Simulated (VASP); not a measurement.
# KYO3 (Pm-3m) in VASP: settings compared

The runs below take KYO3 through single point, relaxation of cell and atoms, with LDA, PBEsol+D3(BJ), BLYP+D3(BJ).

Everything below comes from runs of VASP 6.6.1. Logs are shortened: lines on timing, memory, paths and dates and some standing lists are left out, and cuts for length are marked.

**1. Starting point**

It takes space group Pm-3m (No. 221, cubic). Conventional cell: a = 4.298 Å, b = 4.298 Å, c = 4.298 Å, α = 90.00°, β = 90.00°, γ = 90.00°. K (site symmetry m-3m) is surrounded by 12 O at 3.04 Å. Y (site symmetry m-3m) is surrounded by 6 O at 2.15 Å. O (site symmetry 4/mmm) is surrounded by 2 Y at 2.15 Å.

The cell comes from a database or a generator and needn't be the stable form of this composition.

**2. Single point, LDA**

INCAR reads:

```
SYSTEM = KYO3
PREC = Accurate
ENCUT = 520
EDIFF = 1E-6
ISMEAR = 1
SIGMA = 0.05
LREAL = .FALSE.
LASPH = .TRUE.
NELM = 80
ALGO = Normal
ISIF = 2
LWAVE = .FALSE.
LCHARG = .TRUE.
GGA = CA
LELF = .TRUE.
LVHAR = .TRUE.
NBANDS = 27
```

KPOINTS reads:

```
regular mesh
0
G
  5 5 5
  0 0 0
```

POSCAR reads:

```
KYO3
1.0
    4.2975412306      0.0000000000      0.0000000000
    0.0000000000      4.2975412306      0.0000000000
    0.0000000000      0.0000000000      4.2975412306
K Y O
1 1 3
Direct
    0.0000000000      0.0000000000      0.0000000000
    0.5000000000      0.5000000000      0.5000000000
    0.5000000000      0.5000000000      0.0000000000
    0.5000000000      0.0000000000      0.5000000000
    0.0000000000      0.5000000000      0.5000000000
```

Potentials or basis: VASP PAW LDA potentials, release 64 (K_sv, Y_sv, O).

Launch:

```bash
> cat potpaw_LDA.64/K_sv/POTCAR potpaw_LDA.64/Y_sv/POTCAR potpaw_LDA.64/O/POTCAR > POTCAR
> mpirun -np 1 vasp_std > vasp.out
```

OUTCAR:

```text
SYSTEM = KYO3
   PREC = Accurate
   ENCUT = 520
   EDIFF = 1E-6
   ISMEAR = 1
   LREAL = .FALSE.
   LASPH = .TRUE.
   NELM = 80
   ISIF = 2
   GGA = CA

 ion  position               nearest neighbor table
   1  0.000  0.000  0.000-   2 3.72   2 3.72   2 3.72   2 3.72   2 3.72   2 3.72   2 3.72   2 3.72

   2  0.500  0.500  0.500-   3 2.15   4 2.15   5 2.15   3 2.15   4 2.15   5 2.15   1 3.72   1 3.72
                             1 3.72   1 3.72   1 3.72   1 3.72   1 3.72   1 3.72
   3  0.500  0.500  0.000-   2 2.15   2 2.15
   4  0.500  0.000  0.500-   2 2.15   2 2.15
   5  0.000  0.500  0.500-   2 2.15   2 2.15

  LATTYP: Found a simple cubic cell.
 ALAT       =     4.2975412306

  Lattice vectors:

 A1 = (   4.2975412306,   0.0000000000,   0.0000000000)
 A2 = (   0.0000000000,   4.2975412306,   0.0000000000)
 A3 = (   0.0000000000,   0.0000000000,   4.2975412306)

Analysis of symmetry for initial positions (statically):
=====================================================================
 Subroutine PRICEL returns:
 Original cell was already a primitive cell.

 Routine SETGRP: Setting up the symmetry group for a
 simple cubic supercell.

 Subroutine GETGRP returns: Found 48 space group operations
 (whereof 48 operations were pure point group operations)
 out of a pool of 48 trial point group operations.

The static configuration has the point symmetry O_h .

Analysis of symmetry for dynamics (positions and initial velocities):
=====================================================================
 Subroutine PRICEL returns:
 Original cell was already a primitive cell.

 Routine SETGRP: Setting up the symmetry group for a
 simple cubic supercell.

 Subroutine GETGRP returns: Found 48 space group operations
 (whereof 48 operations were pure point group operations)
 out of a pool of 48 trial point group operations.

The dynamic configuration has the point symmetry O_h .

 Subroutine INISYM returns: Found 48 space group operations
 (whereof 48 operations are pure point group operations),
 and found     1 'primitive' translations

----------------------------------------------------------------------------------------

                                     Primitive cell

  volume of cell :      79.3707

  direct lattice vectors                    reciprocal lattice vectors
     4.297541231  0.000000000  0.000000000     0.232691194  0.000000000  0.000000000
     0.000000000  4.297541231  0.000000000     0.000000000  0.232691194  0.000000000
     0.000000000  0.000000000  4.297541231     0.000000000  0.000000000  0.232691194

  length of vectors
     4.297541231  4.297541231  4.297541231     0.232691194  0.232691194  0.232691194

  position of ions in fractional coordinates (direct lattice)
     0.000000000  0.000000000  0.000000000
     0.500000000  0.500000000  0.500000000
     0.500000000  0.500000000  0.000000000
     0.500000000  0.000000000  0.500000000
     0.000000000  0.500000000  0.500000000

  ion indices of the primitive-cell ions
   primitive index   ion index
                 1           1
                 2           2
                 3           3
                 4           4
                 5           5

----------------------------------------------------------------------------------------

 KPOINTS: regular mesh

Automatic generation of k-mesh.
 Grid dimensions read from file:
 generate k-points for:    5    5    5

 Generating k-lattice:

  Cartesian coordinates                     Fractional coordinates (reciprocal lattice)
     0.046538239  0.000000000  0.000000000     0.200000000  0.000000000  0.000000000
     0.000000000  0.046538239  0.000000000     0.000000000  0.200000000  0.000000000
     0.000000000  0.000000000  0.046538239     0.000000000  0.000000000  0.200000000

  Length of vectors
     0.046538239  0.046538239  0.046538239

  Shift w.r.t. Gamma in fractional coordinates (k-lattice)
     0.000000000  0.000000000  0.000000000

 Subroutine IBZKPT returns following result:
 ===========================================

 Found     10 irreducible k-points:

 Following reciprocal coordinates:
            Coordinates               Weight
  0.000000  0.000000  0.000000      1.000000
  0.200000  0.000000  0.000000      6.000000
  0.400000  0.000000  0.000000      6.000000
  0.200000  0.200000  0.000000     12.000000
  0.400000  0.200000  0.000000     24.000000
  0.400000  0.400000  0.000000     12.000000
  0.200000  0.200000  0.200000      8.000000
  0.400000  0.200000  0.200000     24.000000
  0.400000  0.400000  0.200000     24.000000
  0.400000  0.400000  0.400000      8.000000
   k-points           NKPTS =     10   k-points in BZ     NKDIM =     10   number of bands    NBANDS=     27
   number of dos      NEDOS =    301   number of ions     NIONS =      5
   total plane-waves  NPLWV =  32768
   dimension x,y,z NGX =    32 NGY =   32 NGZ =   32
   dimension x,y,z NGXF=    64 NGYF=   64 NGZF=   64
   ions per type =               1   1   3
   NGX,Y,Z   is equivalent  to a cutoff of  12.38, 12.38, 12.38 a.u.
   NGXF,Y,Z  is equivalent  to a cutoff of  24.76, 24.76, 24.76 a.u.
 SYSTEM =  KYO3
   PREC   = accura    normal or accurate (medium, high low for compatibility)
   ISTART =      0    job   : 0-new  1-cont  2-samecut
   ICHARG =      2    charge: 1-file 2-atom 10-const
   ISPIN  =      1    spin polarized calculation?
   LNONCOLLINEAR =      F non collinear calculations
   LSORBIT =      F    spin-orbit coupling
   LASPH  =      T    aspherical Exc in radial PAW
   ENCUT  =  520.0 eV  38.22 Ry    6.18 a.u.   7.99  7.99  7.99*2*pi/ulx,y,z
   NELM   =     80;   NELMIN=  2; NELMDL= -5     # of ELM steps
   EDIFF  = 0.1E-05   stopping-criterion for ELM
   LREAL  =      F    real-space projection
   EDIFFG = 0.1E-04   stopping-criterion for IOM
   NSW    =      0    number of steps for IOM
   IBRION =     -1    ionic relax: 0-MD 1-quasi-New 2-CG
   NFREE  =      0    steps in history (QN), initial steepest desc. (CG)
   ISIF   =      2    stress and relaxation
   ISYM   =      2    0-nonsym 1-usesym 2-fastsym
   POTIM  = 0.5000    time-step for ionic-motion
   TEBEG  =    0.0;   TEEND  =   0.0 temperature during run
   PSTRESS=    0.0 pullay stress
   NELECT =      38.0000    total number of electrons
   NUPDOWN=      -1.0000    fix difference up-down
   EMIN   =  10.00;   EMAX   =-10.00  energy-range for DOS
   EFERMI =   0.00;   METHOD = LEGACY
   ISMEAR =     1;   SIGMA  =   0.05  broadening in eV -4-tet -1-fermi 0-gaus
   EFERMI_NEDOS =   21; number of points for ismear=-14 and -15
   IALGO  =     38    algorithm
   IMIX   =      4    mixing-type and parameters
     AMIX     =   0.40;   BMIX     =  1.00
     AMIX_MAG =   1.60;   BMIX_MAG =  1.00
  volume/ion in A,a.u.               =      15.87       107.12
  Fermi-wavevector in a.u.,A,eV,Ry     =   1.280706  2.420183 22.316369  1.640207
  Thomas-Fermi vector in A             =   2.413118
   LORBIT       =      0    0 simple, 1 ext, 2 COOP (PROOUT), +10 PAW based schemes
   GGA     = CA    functional components
   LHFCALC =     F    Hartree Fock is set to
   AEXX    =    0.0000 exact exchange contribution
   IVDW    =     0    specifies the selected vdW correction
   LEPSILON=     F    determine dielectric tensor
   LRPA    =     F    only Hartree local field effects (RPA)
 non-spin polarized calculation
 Methfessel and Paxton  Order N= 1 SIGMA  =   0.05
  energy-cutoff  :      520.00
  volume of cell :       79.37
 maximum number of plane-waves:      2158
 NGX is ok and might be reduce to    32
   NGX = 15   NGY = 15   NGZ = 15

 number of electron      37.9999982 magnetization

 Free energy of the ion-electron system (eV)
  ---------------------------------------------------
  ext. energy  EPLUGINS =         0.00000000
  ---------------------------------------------------
  free energy    TOTEN  =       -34.38224729 eV

  energy without entropy =      -34.38299922  energy(sigma->0) =      -34.38249793

 E-fermi :  -0.7505     XC(G=0): -10.1811

 val. band max:       -0.7665241771   @ k =   0.4000   0.4000   0.0000
 cond. band min:      -0.7175386723   @ k =   0.4000   0.2000   0.0000
 fundamental gap:      0.0489855048
 Fermi energy:        -0.7504818305

 k-point     1 :       0.0000    0.0000    0.0000
  band No.  band energies     occupation
      1     -38.9089      2.00000
      2     -27.4344      2.00000
      3     -19.4032      2.00000
      4     -19.4032      2.00000
      5     -19.4032      2.00000
      6     -16.2204      2.00000
[... 19 lines left out ...]
     26       7.2944      0.00000
     27       9.8871      0.00000

 k-point     2 :       0.2000    0.0000    0.0000
  band No.  band energies     occupation
      1     -38.9062      2.00000
      2     -27.4323      2.00000
      3     -19.7608      2.00000
      4     -19.3987      2.00000
      5     -19.3987      2.00000
      6     -16.1789      2.00000
[... 19 lines left out ...]
     26       7.6668      0.00000
     27       9.8649      0.00000

 k-point     3 :       0.4000    0.0000    0.0000
  band No.  band energies     occupation
      1     -38.9018      2.00000
      2     -27.4289      2.00000
      3     -20.1926      2.00000
      4     -19.3913      2.00000
      5     -19.3913      2.00000
      6     -16.2009      2.00000
[... 19 lines left out ...]
     26       8.3461      0.00000
     27       9.7849      0.00000

 k-point     4 :       0.2000    0.2000    0.0000
  band No.  band energies     occupation
      1     -38.9035      2.00000
      2     -27.4300      2.00000
      3     -19.7590      2.00000
      4     -19.7568      2.00000
      5     -19.3943      2.00000
      6     -16.1044      2.00000
[... 19 lines left out ...]
     26       8.0317      0.00000
     27      10.1045      0.00000
[... 96 lines left out ...]
      4     -19.7532      2.00000
      5     -19.7429      2.00000
      6     -15.5067      2.00000
[... 19 lines left out ...]
     26       8.8946      0.00000
     27       9.6963      0.00000

 k-point     9 :       0.4000    0.4000    0.2000
  band No.  band energies     occupation
      1     -38.8921      2.00000
      2     -27.4201      2.00000
      3     -20.1836      2.00000
      4     -20.1824      2.00000
      5     -19.7398      2.00000
      6     -15.4298      2.00000
[... 19 lines left out ...]
     26       9.3160      0.00000
     27       9.7035      0.00000

 k-point    10 :       0.4000    0.4000    0.4000
  band No.  band energies     occupation
      1     -38.8877      2.00000
      2     -27.4167      2.00000
      3     -20.1763      2.00000
      4     -20.1724      2.00000
      5     -20.1724      2.00000
      6     -14.4822      2.00000
[... 19 lines left out ...]
     26       8.8398      0.00000
     27       9.8552      0.00000

------------------------ aborting loop because EDIFF is reached ----------------------------------------

  FORCE on cell =-STRESS in cart. coord.  units (eV):
  Direction    XX          YY          ZZ          XY          YZ          ZX
  --------------------------------------------------------------------------------------
  -------------------------------------------------------------------------------------
  Total        0.0813208      0.0813208      0.0813208      0.0000000     -0.0000000      0.0000000
  in kB        1.6415426      1.6415426      1.6415426      0.0000000     -0.0000000      0.0000000
  external PRESSURE =       1.6415426 kB  Pullay stress =       0.0000000 kB

 VOLUME and BASIS-vectors are now :
 -----------------------------------------------------------------------------
  energy-cutoff  :      520.00
  volume of cell :       79.37
      direct lattice vectors                 reciprocal lattice vectors
     4.297541231  0.000000000  0.000000000     0.232691194  0.000000000  0.000000000
     0.000000000  4.297541231  0.000000000     0.000000000  0.232691194  0.000000000
     0.000000000  0.000000000  4.297541231     0.000000000  0.000000000  0.232691194

 POSITION                                       TOTAL-FORCE (eV/Angst)
 -----------------------------------------------------------------------------------
      0.00000      0.00000      0.00000         0.000000      0.000000      0.000000
      2.14877      2.14877      2.14877         0.000000      0.000000      0.000000
      2.14877      2.14877      0.00000         0.000000      0.000000      0.000000
      2.14877      0.00000      2.14877         0.000000      0.000000      0.000000
      0.00000      2.14877      2.14877         0.000000      0.000000      0.000000
 -----------------------------------------------------------------------------------
    total drift:                                0.000000     -0.000000     -0.000000

  FREE ENERGIE OF THE ION-ELECTRON SYSTEM (eV)
  ---------------------------------------------------
  free  energy   TOTEN  =       -34.3822472937 eV

  energy  without entropy=      -34.3829992159  energy(sigma->0) =      -34.38249793
```

Wall time 28 s (1 thread of AMD EPYC 7R13, shared host); peak memory 0.14 GiB.

What came out:

```yaml
Free_energy: -34.3822 eV
Pressure: 0.2 GPa
Band_gap_on_the_k_mesh: none (metal or under the smearing width)
```

**3. Single point, PBEsol+D3(BJ)**

This run uses another cell than the first one, of 16.22 Å³/atom, 1.022 times its volume.

INCAR reads:

```
PREC = Accurate
ENCUT = 520
EDIFF = 1E-6
ISMEAR = 1
SIGMA = 0.05
LREAL = False
LASPH = True
NELM = 80
ALGO = Normal
ISIF = 2
LWAVE = False
LCHARG = False
GGA = PS
IVDW = 12
NBANDS = 27
```

KPOINTS reads:

```
regular mesh
0
Gamma
  5 5 5
```

Edit POSCAR of step 2 so:

```diff
@@ -2,5 +2,5 @@
 1.0
-    4.2975412306      0.0000000000      0.0000000000
-    0.0000000000      4.2975412306      0.0000000000
-    0.0000000000      0.0000000000      4.2975412306
+    4.3289108982      0.0000000000      0.0000000000
+    0.0000000000      4.3289108982      0.0000000000
+    0.0000000000      0.0000000000      4.3289108982
 K Y O
```

Potentials or basis: VASP PAW PBE potentials, release 64 (K_sv, Y_sv, O).

Launch:

```bash
> cat potpaw_PBE.64/K_sv/POTCAR potpaw_PBE.64/Y_sv/POTCAR potpaw_PBE.64/O/POTCAR > POTCAR
> mpirun -np 1 vasp_std > vasp.out
```

OUTCAR:

```text
PREC = Accurate
   ENCUT = 520
   EDIFF = 1E-6
   ISMEAR = 1
   LREAL = False
   LASPH = True
   NELM = 80
   ISIF = 2
   GGA = PS
   IVDW = 12
 IVDW          = 12

 ion  position               nearest neighbor table
   1  0.000  0.000  0.000-   2 3.75   2 3.75   2 3.75   2 3.75   2 3.75   2 3.75   2 3.75   2 3.75

   2  0.500  0.500  0.500-   3 2.16   4 2.16   5 2.16   3 2.16   4 2.16   5 2.16   1 3.75   1 3.75
                             1 3.75   1 3.75   1 3.75   1 3.75   1 3.75   1 3.75
[... 493 lines left out ...]
  Direction    XX          YY          ZZ          XY          YZ          ZX
  --------------------------------------------------------------------------------------
  -------------------------------------------------------------------------------------
  Total       0.04050     0.04050     0.04050    -0.00000     0.00000    -0.00000
  in kB       0.79983     0.79983     0.79983    -0.00000     0.00000    -0.00000
  external pressure =        0.80 kB  Pullay stress =        0.00 kB

 VOLUME and BASIS-vectors are now :
 -----------------------------------------------------------------------------
  energy-cutoff  :      520.00
  volume of cell :       81.12
      direct lattice vectors                 reciprocal lattice vectors
     4.328910898  0.000000000  0.000000000     0.231004986  0.000000000  0.000000000
     0.000000000  4.328910898  0.000000000     0.000000000  0.231004986  0.000000000
     0.000000000  0.000000000  4.328910898     0.000000000  0.000000000  0.231004986

 POSITION                                       TOTAL-FORCE (eV/Angst)
 -----------------------------------------------------------------------------------
      0.00000      0.00000      0.00000         0.000000      0.000000      0.000000
      2.16446      2.16446      2.16446         0.000000      0.000000      0.000000
      2.16446      2.16446      0.00000         0.000000      0.000000      0.000000
      2.16446      0.00000      2.16446         0.000000      0.000000      0.000000
      0.00000      2.16446      2.16446         0.000000      0.000000      0.000000
 -----------------------------------------------------------------------------------
    total drift:                                0.000000     -0.000000     -0.000000

  FREE ENERGIE OF THE ION-ELECTRON SYSTEM (eV)
  ---------------------------------------------------
  free  energy   TOTEN  =       -33.5423223063 eV

  energy  without entropy=      -33.5418724227  energy(sigma->0) =      -33.54217235
```

OSZICAR:

```text
N       E                     dE             d eps       ncg     rms          rms(c)
DAV:   1     0.269609632814E+03    0.26961E+03   -0.20431E+04   540   0.139E+03
DAV:   2    -0.183635901802E+02   -0.28797E+03   -0.28155E+03   672   0.357E+02
DAV:   3    -0.351244662617E+02   -0.16761E+02   -0.16462E+02   776   0.758E+01
DAV:   4    -0.357312319107E+02   -0.60677E+00   -0.60576E+00   818   0.110E+01
DAV:   5    -0.357384710373E+02   -0.72391E-02   -0.72385E-02   709   0.123E+00    0.429E+01
DAV:   6    -0.326815205133E+02    0.30570E+01   -0.11521E+01   592   0.216E+01    0.389E+01
DAV:   7    -0.326855964275E+02   -0.40759E-02   -0.10091E+00   770   0.520E+00    0.197E+01
DAV:   8    -0.326718824698E+02    0.13714E-01   -0.10929E-01   678   0.243E+00    0.255E+00
DAV:   9    -0.326707295499E+02    0.11529E-02   -0.19330E-02   896   0.718E-01    0.337E-01
DAV:  10    -0.326707293719E+02    0.17799E-06   -0.23087E-03   682   0.361E-01    0.285E-01
DAV:  11    -0.326707747888E+02   -0.45417E-04   -0.34443E-04   813   0.107E-01    0.338E-02
DAV:  12    -0.326707958237E+02   -0.21035E-04   -0.87929E-05   900   0.651E-02    0.201E-02
DAV:  13    -0.326707942581E+02    0.15655E-05   -0.86120E-06   712   0.185E-02    0.806E-03
DAV:  14    -0.326707945157E+02   -0.25757E-06   -0.11164E-06   474   0.779E-03
   1 F= -.33542322E+02 E0= -.33542172E+02  d E =-.449884E-03
```

stdout:

```text
POSCAR found type information on POSCAR K Y O
 POSCAR found :  3 types and       5 ions
 scaLAPACK will be used
 -----------------------------------------------------------------------------
|                                                                             |
|                                                                             |
|     You enforced a specific xc type in the INCAR file but a different       |
|     I HOPE YOU KNOW WHAT YOU ARE DOING!                                     |
|                                                                             |
 -----------------------------------------------------------------------------

 LDA part: xc-table for (Slater+PW92), standard interpolation
 POSCAR, INCAR and KPOINTS ok, starting setup
 FFT: planning ... GRIDC
 FFT: planning ... GRID_SOFT
 FFT: planning ... GRID
 WAVECAR not read
 entering main loop
```

It took 30 s on 1 thread of AMD EPYC 7R13, shared host; peak memory 0.17 GiB.

What came out:

```
Free energy                : -33.5423 eV
Pressure                   : 0.1 GPa
Band gap on the k mesh     : none (metal or under the smearing width)
Dispersion energy per atom : -0.174 eV
```

Caveat: the PAW data sets were made with another functional, which shifts forces and pressure a little; pairwise dispersion overbinds metals, which lowers pressure and volume.

[end of part 1 of 2]
